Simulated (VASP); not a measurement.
# TlSn (P4/mmm) in VASP: further runs

Runs on TlSn. Level: r2SCAN. Tasks: single point.

Program: VASP 6.6.1. These are calculated values, not measurements. Logs are shortened: lines on timing, memory, paths and dates and some standing lists are left out, and cuts for length are marked.

**1. The cell of the first run**

The structure is tetragonal, space group P4/mmm (No. 123). The conventional cell has a = 2.923 Å, b = 2.923 Å, c = 4.419 Å, α = 90.00°, β = 90.00°, γ = 90.00°. Tl (site symmetry 4/mmm) has 4 Tl at 2.92 Å and 8 Sn at 3.03 Å within 3.8 Å. Within 3.8 Å of Sn (site symmetry 4/mmm) lie 4 Sn at 2.92 Å and 8 Tl at 3.03 Å.

**2. Single point, r2SCAN**

Contents of POSCAR:

```
TlSn
1.0
    2.9228245742      0.0000000000      0.0000000000
    0.0000000000      2.9228245742      0.0000000000
    0.0000000000      0.0000000000      4.4189596005
Tl Sn
1 1
Direct
    0.0000000000      0.0000000000      0.0000000000
    0.5000000000      0.5000000000      0.5000000000
```

Contents of INCAR.step1:

```
SYSTEM = TlSn
ALGO = Normal
EDIFF = 1E-4
ENCUT = 520
GGA = PE
ISMEAR = 0
LASPH = .True.
LCHARG = .False.
LREAL = .False.
LWAVE = .True.
NBANDS = 20
NELM = 100
PREC = Accurate
SIGMA = 0.1
```

Contents of INCAR.step2:

```
SYSTEM = TlSn
ALGO = Normal
EDIFF = 1E-7
ENCUT = 520
ISIF = 2
ISMEAR = 0
ISTART = 1
LASPH = .True.
LCHARG = .False.
LMIXTAU = .True.
LREAL = .False.
LWAVE = .False.
METAGGA = R2SCAN
NBANDS = 20
NELM = 100
PREC = Accurate
SIGMA = 0.1
```

Contents of KPOINTS:

```
k-points
0
Gamma
  14 14 10
  0 0 0
```

Potentials or basis: VASP PAW PBE potentials, release 64 (Tl_d, Sn_d).

Run with:

```console
cat potpaw_PBE.64/Tl_d/POTCAR potpaw_PBE.64/Sn_d/POTCAR > POTCAR
cp INCAR.step1 INCAR
mpirun -np 1 vasp_std > vasp.out
cp INCAR.step2 INCAR
mpirun -np 1 vasp_std > vasp.out
```

OUTCAR:

```text
SYSTEM = TlSn
   EDIFF = 1E-7
   ENCUT = 520
   ISIF = 2
   ISMEAR = 0
   ISTART = 1
   LASPH = .True.
   LREAL = .False.
   METAGGA = R2SCAN
   NELM = 100
   PREC = Accurate

 ion  position               nearest neighbor table
   1  0.000  0.000  0.000-   2 3.03   2 3.03   2 3.03   2 3.03   2 3.03   2 3.03   2 3.03   2 3.03

   2  0.500  0.500  0.500-   1 3.03   1 3.03   1 3.03   1 3.03   1 3.03   1 3.03   1 3.03   1 3.03

  LATTYP: Found a simple tetragonal cell.
 ALAT       =     2.9228245742
 C/A-ratio  =     1.5118798574

  Lattice vectors:

 A1 = (   2.9228245742,   0.0000000000,   0.0000000000)
 A2 = (   0.0000000000,   2.9228245742,   0.0000000000)
 A3 = (   0.0000000000,   0.0000000000,   4.4189596005)

Analysis of symmetry for initial positions (statically):
=====================================================================
 Subroutine PRICEL returns:
 Original cell was already a primitive cell.

 Routine SETGRP: Setting up the symmetry group for a
 simple tetragonal supercell.

 Subroutine GETGRP returns: Found 16 space group operations
 (whereof 16 operations were pure point group operations)
 out of a pool of 16 trial point group operations.

The static configuration has the point symmetry D_4h.

Analysis of symmetry for dynamics (positions and initial velocities):
=====================================================================
 Subroutine PRICEL returns:
 Original cell was already a primitive cell.

 Routine SETGRP: Setting up the symmetry group for a
 simple tetragonal supercell.

 Subroutine GETGRP returns: Found 16 space group operations
 (whereof 16 operations were pure point group operations)
 out of a pool of 16 trial point group operations.

The dynamic configuration has the point symmetry D_4h.

 Subroutine INISYM returns: Found 16 space group operations
 (whereof 16 operations are pure point group operations),
 and found     1 'primitive' translations

----------------------------------------------------------------------------------------

                                     Primitive cell

  volume of cell :      37.7507

  direct lattice vectors                    reciprocal lattice vectors
     2.922824574  0.000000000  0.000000000     0.342134800  0.000000000  0.000000000
     0.000000000  2.922824574  0.000000000     0.000000000  0.342134800  0.000000000
     0.000000000  0.000000000  4.418959601     0.000000000  0.000000000  0.226297611

  length of vectors
     2.922824574  2.922824574  4.418959601     0.342134800  0.342134800  0.226297611

  position of ions in fractional coordinates (direct lattice)
     0.000000000  0.000000000  0.000000000
     0.500000000  0.500000000  0.500000000

  ion indices of the primitive-cell ions
   primitive index   ion index
                 1           1
                 2           2

----------------------------------------------------------------------------------------

 KPOINTS: k-points

Automatic generation of k-mesh.
 Grid dimensions read from file:
 generate k-points for:   14   14   10

 Generating k-lattice:

  Cartesian coordinates                     Fractional coordinates (reciprocal lattice)
     0.024438200  0.000000000  0.000000000     0.071428571  0.000000000  0.000000000
     0.000000000  0.024438200  0.000000000     0.000000000  0.071428571  0.000000000
     0.000000000  0.000000000  0.022629761     0.000000000  0.000000000  0.100000000

  Length of vectors
     0.024438200  0.024438200  0.022629761

  Shift w.r.t. Gamma in fractional coordinates (k-lattice)
     0.000000000  0.000000000  0.000000000

 Subroutine IBZKPT returns following result:
 ===========================================

 Found    216 irreducible k-points:

 Following reciprocal coordinates:
            Coordinates               Weight
  0.000000  0.000000  0.000000      1.000000
  0.071429  0.000000  0.000000      4.000000
  0.142857  0.000000  0.000000      4.000000
  0.214286  0.000000  0.000000      4.000000
  0.285714  0.000000  0.000000      4.000000
  0.357143  0.000000  0.000000      4.000000
[... 16 lines left out ...]
  0.285714  0.214286  0.000000      8.000000
  0.357143  0.214286  0.000000      8.000000
 [... further k-points ...]
   k-points           NKPTS =    216   k-points in BZ     NKDIM =    216   number of bands    NBANDS=     20
   number of dos      NEDOS =    301   number of ions     NIONS =      2
   total plane-waves  NPLWV =  20736
   dimension x,y,z NGX =    24 NGY =   24 NGZ =   36
   dimension x,y,z NGXF=    48 NGYF=   48 NGZF=   72
   ions per type =               1   1
   NGX,Y,Z   is equivalent  to a cutoff of  13.65, 13.65, 13.54 a.u.
   NGXF,Y,Z  is equivalent  to a cutoff of  27.30, 27.30, 27.09 a.u.
 SYSTEM =  TlSn
   PREC   = accura    normal or accurate (medium, high low for compatibility)
   ISTART =      1    job   : 0-new  1-cont  2-samecut
   ICHARG =      0    charge: 1-file 2-atom 10-const
   ISPIN  =      1    spin polarized calculation?
   LNONCOLLINEAR =      F non collinear calculations
   LSORBIT =      F    spin-orbit coupling
   LASPH  =      T    aspherical Exc in radial PAW
   ENCUT  =  520.0 eV  38.22 Ry    6.18 a.u.   5.43  5.43  8.22*2*pi/ulx,y,z
   NELM   =    100;   NELMIN=  2; NELMDL=  0     # of ELM steps
   EDIFF  = 0.1E-06   stopping-criterion for ELM
   LREAL  =      F    real-space projection
   EDIFFG = 0.1E-05   stopping-criterion for IOM
   NSW    =      0    number of steps for IOM
   IBRION =     -1    ionic relax: 0-MD 1-quasi-New 2-CG
   NFREE  =      0    steps in history (QN), initial steepest desc. (CG)
   ISIF   =      2    stress and relaxation
   ISYM   =      2    0-nonsym 1-usesym 2-fastsym
   POTIM  = 0.5000    time-step for ionic-motion
   TEBEG  =    0.0;   TEEND  =   0.0 temperature during run
   PSTRESS=    0.0 pullay stress
   NELECT =      27.0000    total number of electrons
   NUPDOWN=      -1.0000    fix difference up-down
   EMIN   =  10.00;   EMAX   =-10.00  energy-range for DOS
   EFERMI =   0.00;   METHOD = LEGACY
   ISMEAR =     0;   SIGMA  =   0.10  broadening in eV -4-tet -1-fermi 0-gaus
   EFERMI_NEDOS =   21; number of points for ismear=-14 and -15
   IALGO  =     38    algorithm
   IMIX   =      4    mixing-type and parameters
     AMIX     =   0.40;   BMIX     =  1.00
     AMIX_MAG =   1.60;   BMIX_MAG =  1.00
  volume/ion in A,a.u.               =      18.88       127.38
  Fermi-wavevector in a.u.,A,eV,Ry     =   1.464044  2.766643 29.163080  2.143426
  Thomas-Fermi vector in A             =   2.580067
   LORBIT       =      0    0 simple, 1 ext, 2 COOP (PROOUT), +10 PAW based schemes
   METAGGA = R2SCAN    functional components
   LHFCALC =     F    Hartree Fock is set to
   AEXX    =    0.0000 exact exchange contribution
   IVDW    =     0    specifies the selected vdW correction
   LEPSILON=     F    determine dielectric tensor
   LRPA    =     F    only Hartree local field effects (RPA)
 non-spin polarized calculation
 Gauss-broadening in eV      SIGMA  =   0.10
  energy-cutoff  :      520.00
  volume of cell :       37.75
 maximum number of plane-waves:      1041
 NGX is ok and might be reduce to    24
   NGX = 11   NGY = 11   NGZ = 17

 number of electron      26.9999990 magnetization

 Free energy of the ion-electron system (eV)
  ---------------------------------------------------
  ext. energy  EPLUGINS =         0.00000000
  ---------------------------------------------------
  free energy    TOTEN  =       -75.60197903 eV

  energy without entropy =      -75.59964693  energy(sigma->0) =      -75.60081298

 E-fermi :  12.9769     XC(G=0): -13.3916

 val. band max:       12.9667589979   @ k =   0.5000   0.1429   0.0000
 cond. band min:      13.0232880516   @ k =   0.2143   0.0000   0.4000
 fundamental gap:      0.0565290537
 Fermi energy:        12.9769184477

 k-point     1 :       0.0000    0.0000    0.0000
  band No.  band energies     occupation
      1     -10.1844      2.00000
      2      -9.9842      2.00000
      3      -9.6976      2.00000
      4      -9.6976      2.00000
      5      -9.5487      2.00000
      6      -1.9268      2.00000
[... 12 lines left out ...]
     19      25.8480      0.00000
     20      25.8582      0.00000

 k-point     2 :       0.0714    0.0000    0.0000
  band No.  band energies     occupation
      1     -10.1664      2.00000
      2      -9.9744      2.00000
      3      -9.7092      2.00000
      4      -9.6962      2.00000
      5      -9.5575      2.00000
      6      -1.8213      2.00000
[... 12 lines left out ...]
     19      25.0067      0.00000
     20      25.4637      0.00000

 k-point     3 :       0.1429    0.0000    0.0000
  band No.  band energies     occupation
      1     -10.1234      2.00000
      2      -9.9397      2.00000
      3      -9.7414      2.00000
      4      -9.6921      2.00000
      5      -9.5821      2.00000
      6      -1.5316      2.00000
[... 12 lines left out ...]
     19      25.4409      0.00000
     20      26.0422      0.00000

 k-point     4 :       0.2143    0.0000    0.0000
  band No.  band energies     occupation
      1     -10.0810      2.00000
      2      -9.8695      2.00000
      3      -9.7875      2.00000
      4      -9.6863      2.00000
      5      -9.6176      2.00000
      6      -1.2006      2.00000
[... 12 lines left out ...]
     19      25.9715      0.00000
     20      27.2444      0.00000

 k-point     5 :       0.2857    0.0000    0.0000
  band No.  band energies     occupation
      1     -10.0527      2.00000
      2      -9.8382      2.00000
      3      -9.7727      2.00000
      4      -9.6798      2.00000
      5      -9.6566      2.00000
      6      -1.0361      2.00000
[... 12 lines left out ...]
     19      26.7680      0.00000
     20      27.7608      0.00000
[... 353 lines left out ...]
      6      -0.6586      2.00000
[... 12 lines left out ...]
     19      26.5844      0.00000
     20      26.6726      0.00000

 k-point    22 :       0.2143    0.2143    0.0000
  band No.  band energies     occupation
      1      -9.8803      2.00000
      2      -9.8505      2.00000
      3      -9.7797      2.00000
      4      -9.7776      2.00000
      5      -9.7022      2.00000
      6      -0.4973      2.00000
[... 12 lines left out ...]
     19      22.8733      0.00000
     20      24.3211      0.00000

 k-point    23 :       0.2857    0.2143    0.0000
  band No.  band energies     occupation
      1      -9.8526      2.00000
      2      -9.8305      2.00000
      3      -9.7735      2.00000
      4      -9.7579      2.00000
      5      -9.7435      2.00000
      6      -0.3466      2.00000
[... 12 lines left out ...]
     19      23.0825      0.00000
     20      23.3667      0.00000

 k-point    24 :       0.3571    0.2143    0.0000
  band No.  band energies     occupation
      1      -9.8768      2.00000
      2      -9.8453      2.00000
      3      -9.7930      2.00000
      4      -9.7690      2.00000
      5      -9.6435      2.00000
      6      -0.4406      2.00000
[... 12 lines left out ...]
     19      23.7397      0.00000
     20      23.9329      0.00000

 [... further k-points ...]

------------------------ aborting loop because EDIFF is reached ----------------------------------------

  FORCE on cell =-STRESS in cart. coord.  units (eV):
  Direction    XX          YY          ZZ          XY          YZ          ZX
  --------------------------------------------------------------------------------------
  -------------------------------------------------------------------------------------
  Total       11.8535265     11.8535265     11.8509657      0.0000000      0.0000000      0.0000000
  in kB      503.0748731    503.0748731    502.9661899      0.0000000      0.0000000      0.0000000
  external PRESSURE =     503.0386454 kB  Pullay stress =       0.0000000 kB

 VOLUME and BASIS-vectors are now :
 -----------------------------------------------------------------------------
  energy-cutoff  :      520.00
  volume of cell :       37.75
      direct lattice vectors                 reciprocal lattice vectors
     2.922824574  0.000000000  0.000000000     0.342134800  0.000000000  0.000000000
     0.000000000  2.922824574  0.000000000     0.000000000  0.342134800  0.000000000
     0.000000000  0.000000000  4.418959601     0.000000000  0.000000000  0.226297611

 POSITION                                       TOTAL-FORCE (eV/Angst)
 -----------------------------------------------------------------------------------
      0.00000      0.00000      0.00000         0.000000      0.000000      0.000000
      1.46141      1.46141      2.20948         0.000000      0.000000      0.000000
 -----------------------------------------------------------------------------------
    total drift:                                0.000000      0.000000     -0.000000

  FREE ENERGIE OF THE ION-ELECTRON SYSTEM (eV)
  ---------------------------------------------------
  free  energy   TOTEN  =       -75.6019790295 eV

  energy  without entropy=      -75.5996469254  energy(sigma->0) =      -75.60081298
```

Run time: 4.1 min. Hardware: 1 thread of Intel Xeon Platinum 8488C (Sapphire Rapids), shared host; peak memory 0.29 GiB.

What came out:

* Free energy: -75.6020 eV
* Pressure: 50.3 GPa
* Band gap on the k mesh: zero (an odd number of electrons rules out a gap without spin polarisation)

Caveat: the cell stands under pressure; the PAW data sets were made with another functional, which shifts forces and pressure a little; spin-orbit coupling is left out, which moves the levels of the heavy elements.

**3. Single point, r2SCAN**

This run uses another cell than the first one, of 23.99 Å³/atom.

Contents of POSCAR:

```
TlSn
1.0
    3.0744351993      0.0000000000      0.0000000000
    0.0000000000      3.0744351993      0.0000000000
    0.0000000000      0.0000000000      5.0765847844
Tl Sn
1 1
Direct
    0.0000000000      0.0000000000      0.0000000000
    0.5000000000      0.5000000000      0.5000000000
```

Contents of INCAR.step1:

```
PREC = Accurate
ENCUT = 520
ISMEAR = 0
SIGMA = 0.1
LREAL = False
LASPH = True
NELM = 60
NBANDS = 20
GGA = PE
ALGO = Normal
EDIFF = 1E-4
LWAVE = True
LCHARG = False
```

Contents of INCAR.step2:

```
PREC = Accurate
ENCUT = 520
EDIFF = 1E-6
ISMEAR = 0
SIGMA = 0.1
LREAL = False
LASPH = True
NELM = 60
ALGO = Normal
ISIF = 2
LWAVE = False
LCHARG = True
METAGGA = R2SCAN
LMIXTAU = True
LELF = True
LVHAR = True
NBANDS = 20
ISTART = 1
```

Contents of KPOINTS:

```
Automatic mesh
0
Gamma
  14 14 8
```

Potentials or basis: VASP PAW PBE potentials, release 64 (Tl_d, Sn_d).

Run with:

```console
cat potpaw_PBE.64/Tl_d/POTCAR potpaw_PBE.64/Sn_d/POTCAR > POTCAR
cp INCAR.step1 INCAR
mpirun -np 1 vasp_std > vasp.out
cp INCAR.step2 INCAR
mpirun -np 1 vasp_std > vasp.out
```

OUTCAR:

```text
PREC = Accurate
   ENCUT = 520
   EDIFF = 1E-6
   ISMEAR = 0
   LREAL = False
   LASPH = True
   NELM = 60
   ISIF = 2
   METAGGA = R2SCAN
   ISTART = 1

 ion  position               nearest neighbor table
   1  0.000  0.000  0.000-   2 3.34   2 3.34   2 3.34   2 3.34   2 3.34   2 3.34   2 3.34   2 3.34

   2  0.500  0.500  0.500-   1 3.34   1 3.34   1 3.34   1 3.34   1 3.34   1 3.34   1 3.34   1 3.34

  LATTYP: Found a simple tetragonal cell.
 ALAT       =     3.0744351993
 C/A-ratio  =     1.6512251699

  Lattice vectors:

 A1 = (   3.0744351993,   0.0000000000,   0.0000000000)
 A2 = (   0.0000000000,   3.0744351993,   0.0000000000)
 A3 = (   0.0000000000,   0.0000000000,   5.0765847844)

Analysis of symmetry for initial positions (statically):
=====================================================================
 Subroutine PRICEL returns:
 Original cell was already a primitive cell.

 Routine SETGRP: Setting up the symmetry group for a
 simple tetragonal supercell.

 Subroutine GETGRP returns: Found 16 space group operations
 (whereof 16 operations were pure point group operations)
 out of a pool of 16 trial point group operations.

[... 159 lines left out ...]
  free energy    TOTEN  =       -77.35989372 eV

  energy without entropy =      -77.35488647  energy(sigma->0) =      -77.35739010

 E-fermi :   9.2350     XC(G=0): -11.8925

 val. band max:        9.2320475250   @ k =   0.2857   0.2857   0.3750
 cond. band min:       9.2409973622   @ k =   0.3571   0.2143   0.1250
 fundamental gap:      0.0089498372
 Fermi energy:         9.2349722537

 k-point     1 :       0.0000    0.0000    0.0000
  band No.  band energies     occupation
      1     -13.3588      2.00000
      2     -13.2246      2.00000
      3     -13.0422      2.00000
      4     -13.0422      2.00000
      5     -12.9513      2.00000
      6      -3.9511      2.00000
[... 541 lines left out ...]
     19      18.9446      0.00000
     20      19.1013      0.00000

 [... further k-points ...]

------------------------ aborting loop because EDIFF is reached ----------------------------------------

  FORCE on cell =-STRESS in cart. coord.  units (eV):
  Direction    XX          YY          ZZ          XY          YZ          ZX
  --------------------------------------------------------------------------------------
  -------------------------------------------------------------------------------------
  Total        3.6085224      3.6085224      3.6180106      0.0000000     -0.0000000      0.0000000
  in kB      120.4862954    120.4862954    120.8031020      0.0000000     -0.0000000      0.0000000
  external PRESSURE =     120.5918976 kB  Pullay stress =       0.0000000 kB

 VOLUME and BASIS-vectors are now :
 -----------------------------------------------------------------------------
  energy-cutoff  :      520.00
  volume of cell :       47.98
      direct lattice vectors                 reciprocal lattice vectors
     3.074435199  0.000000000  0.000000000     0.325262995  0.000000000  0.000000000
     0.000000000  3.074435199  0.000000000     0.000000000  0.325262995  0.000000000
     0.000000000  0.000000000  5.076584784     0.000000000  0.000000000  0.196982823

 POSITION                                       TOTAL-FORCE (eV/Angst)
 -----------------------------------------------------------------------------------
      0.00000      0.00000      0.00000         0.000000      0.000000      0.000000
      1.53722      1.53722      2.53829         0.000000      0.000000      0.000000
 -----------------------------------------------------------------------------------
    total drift:                                0.000000      0.000000     -0.000000

  FREE ENERGIE OF THE ION-ELECTRON SYSTEM (eV)
  ---------------------------------------------------
  free  energy   TOTEN  =       -77.3598937225 eV

  energy  without entropy=      -77.3548864734  energy(sigma->0) =      -77.35739010
```

OSZICAR.step1:

```text
N       E                     dE             d eps       ncg     rms          rms(c)
DAV:   1     0.202358002251E+03    0.20236E+03   -0.13947E+04  7436   0.183E+03
DAV:   2     0.873308285503E+01   -0.19362E+03   -0.18856E+03  7284   0.444E+02
DAV:   3    -0.532511214798E+01   -0.14058E+02   -0.13908E+02  8188   0.104E+02
DAV:   4    -0.565879779967E+01   -0.33369E+00   -0.33345E+00  8132   0.156E+01
DAV:   5    -0.566817701471E+01   -0.93792E-02   -0.93789E-02  8864   0.276E+00    0.494E+00
DAV:   6    -0.560872872849E+01    0.59448E-01   -0.10777E-01  8136   0.296E+00    0.330E+00
DAV:   7    -0.559711841626E+01    0.11610E-01   -0.45346E-02  8772   0.219E+00    0.766E-01
DAV:   8    -0.559599276003E+01    0.11257E-02   -0.61436E-03  7772   0.635E-01    0.480E-02
DAV:   9    -0.559599637369E+01   -0.36137E-05   -0.26999E-04  6564   0.152E-01
   1 F= -.55959964E+01 E0= -.55935537E+01  d E =-.488542E-02
```

It took 3.8 min on 1 thread of Intel Xeon Platinum 8488C (Sapphire Rapids), shared host; peak memory 0.3 GiB.

Results:

```
Free energy            : -77.3599 eV
Pressure               : 12.1 GPa
Band gap on the k mesh : zero (an odd number of electrons rules out a gap without spin polarisation)
```

Caveat: the cell stands under pressure; the PAW data sets were made with another functional, which shifts forces and pressure a little; spin-orbit coupling is left out, which moves the levels of the heavy elements.

[end of part 1 of 2]

The gap in the log of VASP goes by the Fermi energy; the results here count the filled bands.